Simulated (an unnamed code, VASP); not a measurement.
# Mg2Ge in two plane-wave programs

Wanted: the spread between two codes on one cell, functional and k mesh. The structure shown is the end of the unnamed-code relaxation below.

Method: plane waves, with VASP 6.6.1 beside it; HSE06, in the unnamed code.

**1. Set-up**

It takes space group Fm-3m (No. 225, cubic). Conventional cell: a = 6.380 Å, b = 6.380 Å, c = 6.380 Å, α = 90.00°, β = 90.00°, γ = 90.00°. Mg has 4 Ge at 2.76 Å nearest. Ge has 8 Mg at 2.76 Å nearest. Farther neighbours are not listed.

**2. The unnamed code: relaxation, HSE06**

The unnamed code runs on its default PAW (the set named soft_2) files.

This run makes the geometry at which the two programs are then compared.

The input, input.yaml:

```yaml
crystal:
  lattice:
    - [0.0, 3.1842959198, 3.1842959198]
    - [3.1842959198, 0.0, 3.1842959198]
    - [3.1842959198, 3.1842959198, 0.0]
  atoms:
    - { symbol: Mg, position: [0.75, 0.75, 0.75] }
    - { symbol: Mg, position: [0.25, 0.25, 0.25] }
    - { symbol: Ge, position: [0.0, 0.0, 0.0] }
kpoints:
  mp_grid: { grid: [6, 6, 6] }
hamiltonian:
  xc: hse06
scf:
  occupations: { method: gaussian, width: 0.01 }
output:
  forces: true
  stress: true
  eigenvalues: true
relax:
  adjacent_minimum: "off"
  f_tol: 0.005
  max_steps: 15
  cell: { stress_tol: 0.03 }
```

Command:

```bash
$ dft run input.yaml --threads 4 --pin off --max-ram 8192MiB --backend cpu --events-out ev --progress --plain --runs-dir out
```

Numbers of over 12 decimals in the logs are rounded to 6 here.

Log:

```text
Engine: dft, aarch64-unknown-linux-gnu
Pseudopotentials: kind: paw
Pseudopotential: Mg, paw, valence charge 10, recommended cutoff 420 eV (normal), Mg.paw
Pseudopotential: Ge, paw, valence charge 14, recommended cutoff 420 eV (normal), Ge.paw
Functional definition: HSE06
  parameter a = 0.25
  parameter omega = 0.11/bohr
  exchange = pbe_x - a*pbe_x_sr(omega) + a*exact_x_sr(omega)
  correlation = pbe_c
Crystal: 3 atoms, lattice volume = 64.576 Å³
Basis set: ecut = 420 eV, 1243 PW (Γ), exchange–correlation on 64×64×64 points (8 copies of the dense FFT grid, shifted against one another)
Bands: 21, of which v1, the nominal top of the filled ones, is band 17 counted from 1 (16 counted from 0)
Symmetry: 48 space group operations
Space group: Fm-3m (ITA 225), of the structure as read, at distance tolerance 4.0e-5 Å
k-points: 16 of 216
Non-local potential: Mg, projectors of the file, l = 0: 3, l = 1: 2, l = 2: 1
Non-local potential: Ge, projectors of the file, l = 0: 2, l = 1: 2, l = 2: 3, l = 3: 1
PAW form: soft (Blöchl's): semilocal exchange-correlation on the pseudo side does not see the compensation charge
PAW frozen core: Mg, regenerated for the run's functional, and the local potential with it (the file was generated under x = pbe(κ = 0.804, μ = 0.219515), c = pbe(β = 0.066725))
PAW frozen core: Ge, regenerated for the run's functional, and the local potential with it (the file was generated under x = pbe(κ = 0.804, μ = 0.219515), c = pbe(β = 0.066725))
PAW one-centre angular grid: Mg, 110 points (default); XC on 96 Gauss nodes
PAW one-centre angular grid: Ge, 590 points (default); XC on 64 Gauss nodes
Initial density: superposition of atomic densities (neutral atoms: chi_scale 0, normalization atom), corrected by the library's trained network
Initial wavefunctions: pseudopotential atomic-orbital guess
Functional: x = pbe(κ = 0.804, μ = 0.219515), c = pbe(β = 0.066725), warm-up for x = pbe(κ = 0.804, μ = 0.219515) + 0.25 (exact − pbe) at short range (hse, ω = 0.207870 Å⁻¹), c = pbe(β = 0.066725); HSE06 as pw.x's `hse` composes it (authors' and Libxc's form: `xc: wpbeh`)
SCF iter   1: F=—  HF=-8143.390646 eV  |F-HF|=—  |Δ(HF+E_count)|=         —  Δρ=4.21e-3  dr2=3.00e-2  ethr=1.77e-3  ⟨swp⟩=8.1  Hψ=1391  notcnv=0
preconditioner: auto → none  [insulator: Δε(μ)=0.064 eV  Ē_g=7.414 eV  σ=0.010 eV  W_gap=1.00  n_scr=14 (ndim 8)  ℏωp=13.1 eV  f_vac=0.038  D(μ)=0.00/eV (n_scr^D=0)]
iter 2 solved again at ethr=3.29e-6 eV; its pass at ethr=8.83e-5 eV (dr2=1.12e-3 eV) is discarded
SCF iter   2: F=—  HF=-8143.383143 eV  |F-HF|=—  |Δ(HF+E_count)|=   7.50e-3  Δρ=1.25e-3  dr2=1.13e-3  ethr=3.29e-6  ⟨swp⟩=4.3  Hψ=1600  notcnv=0  defer=8
SCF iter   3: F=—  HF=-8143.383097 eV  |F-HF|=—  |Δ(HF+E_count)|=   4.55e-5  Δρ=6.94e-4  dr2=2.76e-4  ethr=3.29e-6  ⟨swp⟩=3.2  Hψ=797  notcnv=0  defer=4
SCF iter   4: F=—  HF=-8143.383169 eV  |F-HF|=—  |Δ(HF+E_count)|=   7.20e-5  Δρ=1.69e-4  dr2=1.80e-5  ethr=8.11e-7  ⟨swp⟩=3.1  Hψ=699  notcnv=0  defer=1
SCF iter   5: F=-8143.383179 eV  HF=-8143.383179 eV  |F-HF|=3.29e-8  |Δ(HF+E_count)|=   9.23e-6  Δρ=1.53e-5  dr2=1.81e-7  ethr=5.28e-8  ⟨swp⟩=3.1  Hψ=696  notcnv=0  defer=2
SCF 1 stopped early in 5 iterations: F = -8143.383179 eV  dr2 = 1.81e-7
  greatest PAW one-centre occupation: 1.000 electrons in one spin orbital (limit 2), on the Mg atom at site 1 (counted from 0), in its partial waves of l = 0
Initial density: handed on by an earlier stage of this run
Initial wavefunctions: those handed on with the density
Functional: x = pbe(κ = 0.804, μ = 0.219515) + 0.25 (exact − pbe) at short range (hse, ω = 0.207870 Å⁻¹), c = pbe(β = 0.066725); HSE06 as pw.x's `hse` composes it (authors' and Libxc's form: `xc: wpbeh`)
Exchange kernel: α = 0.2500, screened, ω = 0.2079 Å⁻¹, Wigner–Seitz truncation, v(0) = 1046.8890 eV·Å³, q-mesh 6×6×6, nearest image of the exchange supercell L = 27.02 Å, pair-density grid 18×18×18, without the augmentation charges, whose exchange is taken in its separable form by FFT convolution over the k-point mesh (sized by the pseudopotential files, 25×25×25 at the most), smooth part of the exact exchange by density-matrix convolution
Frozen-core exchange: fock
SCF iter   1: F=—  HF=-8144.958643 eV  |F-HF|=—  |Δ(HF+E_count)|=         —  Δρ=7.87e-3  dr2=1.71e-2  ethr=5.33e-9  ⟨swp⟩=9.7  Hψ=1988  notcnv=0
preconditioner: auto → none  [insulator: Δε(μ)=0.509 eV  Ē_g=8.496 eV  σ=0.010 eV  W_gap=1.00  n_scr=14 (ndim 8)  ℏωp=13.1 eV  f_vac=0.026  D(μ)=0.00/eV (n_scr^D=0)]
SCF iter   2: F=—  HF=-8144.945219 eV  |F-HF|=—  |Δ(HF+E_count)|=   1.34e-2  Δρ=2.07e-3  dr2=1.64e-3  ethr=5.33e-9  ⟨swp⟩=5.9  Hψ=1444  notcnv=0
SCF iter   3: F=—  HF=-8144.950991 eV  |F-HF|=—  |Δ(HF+E_count)|=   5.77e-3  Δρ=1.68e-3  dr2=5.79e-4  ethr=5.33e-9  ⟨swp⟩=5.1  Hψ=1423  notcnv=0
[...]
SCF iter   6: F=—  HF=-8144.951313 eV  |F-HF|=—  |Δ(HF+E_count)|=  7.64e-11  Δρ=2.02e-7  dr2=2.96e-11  ethr=1.00e-12  ⟨swp⟩=3.0  Hψ=654  notcnv=0
[...]
SCF 9 converged in 8 iterations: F = -8144.951313 eV  dr2 = 6.78e-13
  Residual-converged pass: ⟨swp⟩=4.2  Hψ=979  notcnv=0  max |occ|·‖R‖ = 9.5e-9 eV (tolerance 1.0e-8 eV)  dr2=5.81e-13  dr2_onsite=1.18e-13  max |Δocc| = 6.2e-300
[...]
Frozen-core exchange: fock
iter 1 solved again at ethr=1.00e-12 eV; its pass at ethr=1.00e-1 eV (dr2=4.04e-11 eV) is discarded
SCF iter   1: F=—  HF=-8144.951342 eV  |F-HF|=—  |Δ(HF+E_count)|=         —  Δρ=2.53e-6  dr2=7.68e-10  ethr=1.39e-12 (applied; sched 1.00e-12)  ⟨swp⟩=17.1  Hψ=2683  notcnv=5  reapply=11
preconditioner: auto → none  [insulator: Δε(μ)=0.761 eV  Ē_g=8.916 eV  σ=0.010 eV  W_gap=1.00  n_scr=14 (ndim 8)  ℏωp=13.0 eV  f_vac=0.028  D(μ)=0.00/eV (n_scr^D=0)]
SCF iter   2: F=—  HF=-8144.951342 eV  |F-HF|=—  |Δ(HF+E_count)|=   1.05e-9  Δρ=1.81e-6  dr2=8.62e-10  ethr=1.00e-12  ⟨swp⟩=4.0  Hψ=929  notcnv=0
SCF iter   3: F=—  HF=-8144.951342 eV  |F-HF|=—  |Δ(HF+E_count)|=  4.33e-10  Δρ=4.54e-7  dr2=7.62e-11  ethr=1.00e-12  ⟨swp⟩=3.8  Hψ=765  notcnv=0
SCF iter   4: F=—  HF=-8144.951342 eV  |F-HF|=—  |Δ(HF+E_count)|=  8.96e-10  Δρ=8.63e-8  dr2=2.28e-12  ethr=1.13e-12 (applied; sched 1.00e-12)  ⟨swp⟩=6.6  Hψ=932  notcnv=0
SCF iter   5: F=-8144.951342 eV  HF=-8144.951342 eV  |F-HF|=7.28e-12  |Δ(HF+E_count)|=  1.27e-11  Δρ=1.93e-8  dr2=2.04e-13  ethr=1.00e-12  ⟨swp⟩=2.0  Hψ=608  notcnv=0
SCF 11 converged in 5 iterations: F = -8144.951342 eV  dr2 = 2.04e-13
hybrid outer 1: dexx = +7.858e-9 eV, tail = 8.55e-11 eV
Exchange kernel: α = 0.2500, screened, ω = 0.2079 Å⁻¹, Wigner–Seitz truncation, v(0) = 1046.8905 eV·Å³, q-mesh 6×6×6, nearest image of the exchange supercell L = 27.07 Å, pair-density grid 18×18×18, without the augmentation charges, whose exchange is taken in its separable form by FFT convolution over the k-point mesh (sized by the pseudopotential files, 25×25×25 at the most), smooth part of the exact exchange by density-matrix convolution
Frozen-core exchange: fock
SCF iter   1: F=—  HF=-8144.951342 eV  |F-HF|=—  |Δ(HF+E_count)|=         —  Δρ=1.14e-7  dr2=3.40e-12  ethr=1.39e-12 (applied; sched 1.26e-12)  ⟨swp⟩=13.7  Hψ=1242  notcnv=0
preconditioner: auto → none  [insulator: Δε(μ)=0.517 eV  Ē_g=8.464 eV  σ=0.010 eV  W_gap=1.00  n_scr=14 (ndim 8)  ℏωp=13.0 eV  f_vac=0.028  D(μ)=0.00/eV (n_scr^D=0)]
SCF iter   2: F=-8144.951342 eV  HF=-8144.951342 eV  |F-HF|=0.00e0  |Δ(HF+E_count)|=  1.82e-12  Δρ=2.08e-8  dr2=1.64e-13  ethr=1.00e-12  ⟨swp⟩=2.0  Hψ=608  notcnv=0
SCF 12 converged in 2 iterations: F = -8144.951342 eV  dr2 = 1.64e-13
  Residual-converged pass: ⟨swp⟩=4.0  Hψ=1033  notcnv=0  max |occ|·‖R‖ = 9.4e-9 eV (tolerance 1.0e-8 eV)  dr2=1.30e-13  dr2_onsite=3.20e-14  max |Δocc| = 6.0e-303
hybrid outer 2: dexx = +9.095e-13 eV, tail = 4.45e-13 eV, Δε = 4.87e-6 eV (about 4.43e-7 eV left of the loop's levels)
relax step   4: F+E_penalty+E_count = -8144.95134175 eV  Δ(F+E_penalty+E_count) = -2.923e-5 eV  max|allowed force component| = 5.281e-17 eV/Å  Δτ_max = 0.0000 Å  P = -0.001 GPa  Ω = 64.938 Å³  stress off target by 1.13e-3 GPa  SCF on the basis re-selected at this cell (its energy is not comparable with the rows above)  (7 SCF iters)
basis re-selected at this cell: Δ(F+E_penalty+E_count) = -2.923e-5 eV, ΔP = -0.001 GPa vs the last step (what re-selecting the basis moved, of the pressure what is left beyond the Pulay correction that the steps carried, after the strain that the cell walked since its last selection, with what the two solves' SCF thresholds leave and, on support functions, any second-order correction that the steps lacked; it is no m [...]
hybrid SCF converged: 2 outer / 7 inner (+0 warm-up), last move |dexx| = 9.09e-13 eV, tail = 4.45e-13 eV
Stability not checked: this state was not tested for a lower state beside it, because the functional holds exact exchange (a hybrid, or Hartree-Fock), whose exchange loop this test does not read (fock_operator; see scf.lower_state_search)
Free energy (F): -8144.951342 eV
Frozen-core exchange: fock
Harris-Foulkes:  -8144.951342 eV  (|F-HF|=0.00e0)
Internal energy: -8144.951342 eV  (E = F + TS)
E sigma→0 (E₀):  -8144.951342 eV
Fermi energy:    6.910525 eV
--- Per-component energies (eV) ---
  E_band       = -956.994685
  E_kinetic    = 262.702805
  E_local      = -5741.124794  (includes V_loc(G=0)·N_el)
  E_nonlocal   = 608.996049
  E_hartree    = 2266.260180
  E_xc         = -108.811450
  E_vxc        = -113.055146  (∫ρ·V_xc dr)
  E_exx        = -156.796592  (= α·E_x^exact, valence–valence)
  E_paw        = -2474.291975  (= ΣΔE_a)
  E_vpaw       = -193.441098  (= ΣTr[D̂ρ^β])
  E_aug_tail   = 0.000331  (compensation charges beyond the density's cutoff)
  E_ewald      = -2801.450759
  E_core_change = -0.435136  (= ΣΔE_core)
  E_smearing   = -0.000000  (= −TS)
  E_closure    = -0.000000  (closes the sum)
  Σ components = -8144.951342   (vs F -8144.951342, Δ=-9.09e-13)
--- Forces (eV/Å), atoms counted from 1 ---
  atom   1  Mg    -0.00000000    -0.00000000    -0.00000000
  atom   2  Mg     0.00000000     0.00000000     0.00000000
  atom   3  Ge     0.00000000     0.00000000    -0.00000000
  max |Σ_I F_I| component: 3.70e-17 eV/Å
--- Stress (GPa, compression-positive) ---
       -0.001130      -0.000000      -0.000000
       -0.000000      -0.001130      -0.000000
       -0.000000      -0.000000      -0.001130
  P = ⅓ Tr σ = -0.0011 GPa (-0.011 kbar)
--- Band table (eV; the first three rows and the last of 16) ---
  k-point 0: bands = [... 13 lower, -4.1893, 6.6522, 6.6522, 6.6522, 8.3614, 10.0460, 10.0460, 10.0460]
  k-point 1: bands = [... 13 lower, -3.9291, 4.6293, 6.3811, 6.3811, 8.8849, 10.4817, 10.4817, 11.1008]
  k-point 2: bands = [... 13 lower, -3.2557, 2.3353, 5.9939, 5.9939, 8.4383, 10.2637, 10.2637, 12.4531]
  k-point 15: bands = [... 13 lower, -2.2005, 2.0805, 3.3042, 3.8461, 8.8455, 9.5251, 12.4115, 12.9104]
--- Relaxed structure (3 steps of the walk, 3 accepted, 1 SCFs on fresh bases) ---
  F+E_penalty+E_count = -8144.95134175 eV   max|allowed force component| = 5.281e-17 eV/Å   (the final SCF, on the basis selected at the relaxed cell)
  cell:  # Å, volume = 64.9375 Å³
    - [0, 3.190229, 3.190229]
    - [3.190229, 0, 3.190229]
    - [3.190229, 3.190229, 0]
  atoms:
    - { symbol: Mg, position: [0.750000, 0.750000, 0.750000] }
    - { symbol: Mg, position: [0.250000, 0.250000, 0.250000] }
    - { symbol: Ge, position: [0, 0, 0] }
```

Elapsed: 85 s, on 4 threads of Arm Neoverse N1, shared host; peak memory 1.8 GiB.

Reading the cycles: dr2 is the Hartree energy of the density residual (eV), the measure of convergence; HF is the Harris–Foulkes estimate of the energy, which meets the free energy F at convergence.

[end of part 1 of 2]

[Lines on the potential files, build, host, timing and source positions are cut from VASP's logs without a mark.]

[Logs are printed without paths, hosts, clocks, repeated set-up lines and the standing remarks that a program may print on its own settings, such as how far it seeks lower states.]

[Hosts, paths, dates, database ids (printed as entryN), source tags and the programs' standing remarks are cut or masked in the printed files.]

[VASP runs that did not converge can be left out without a line of their own.]
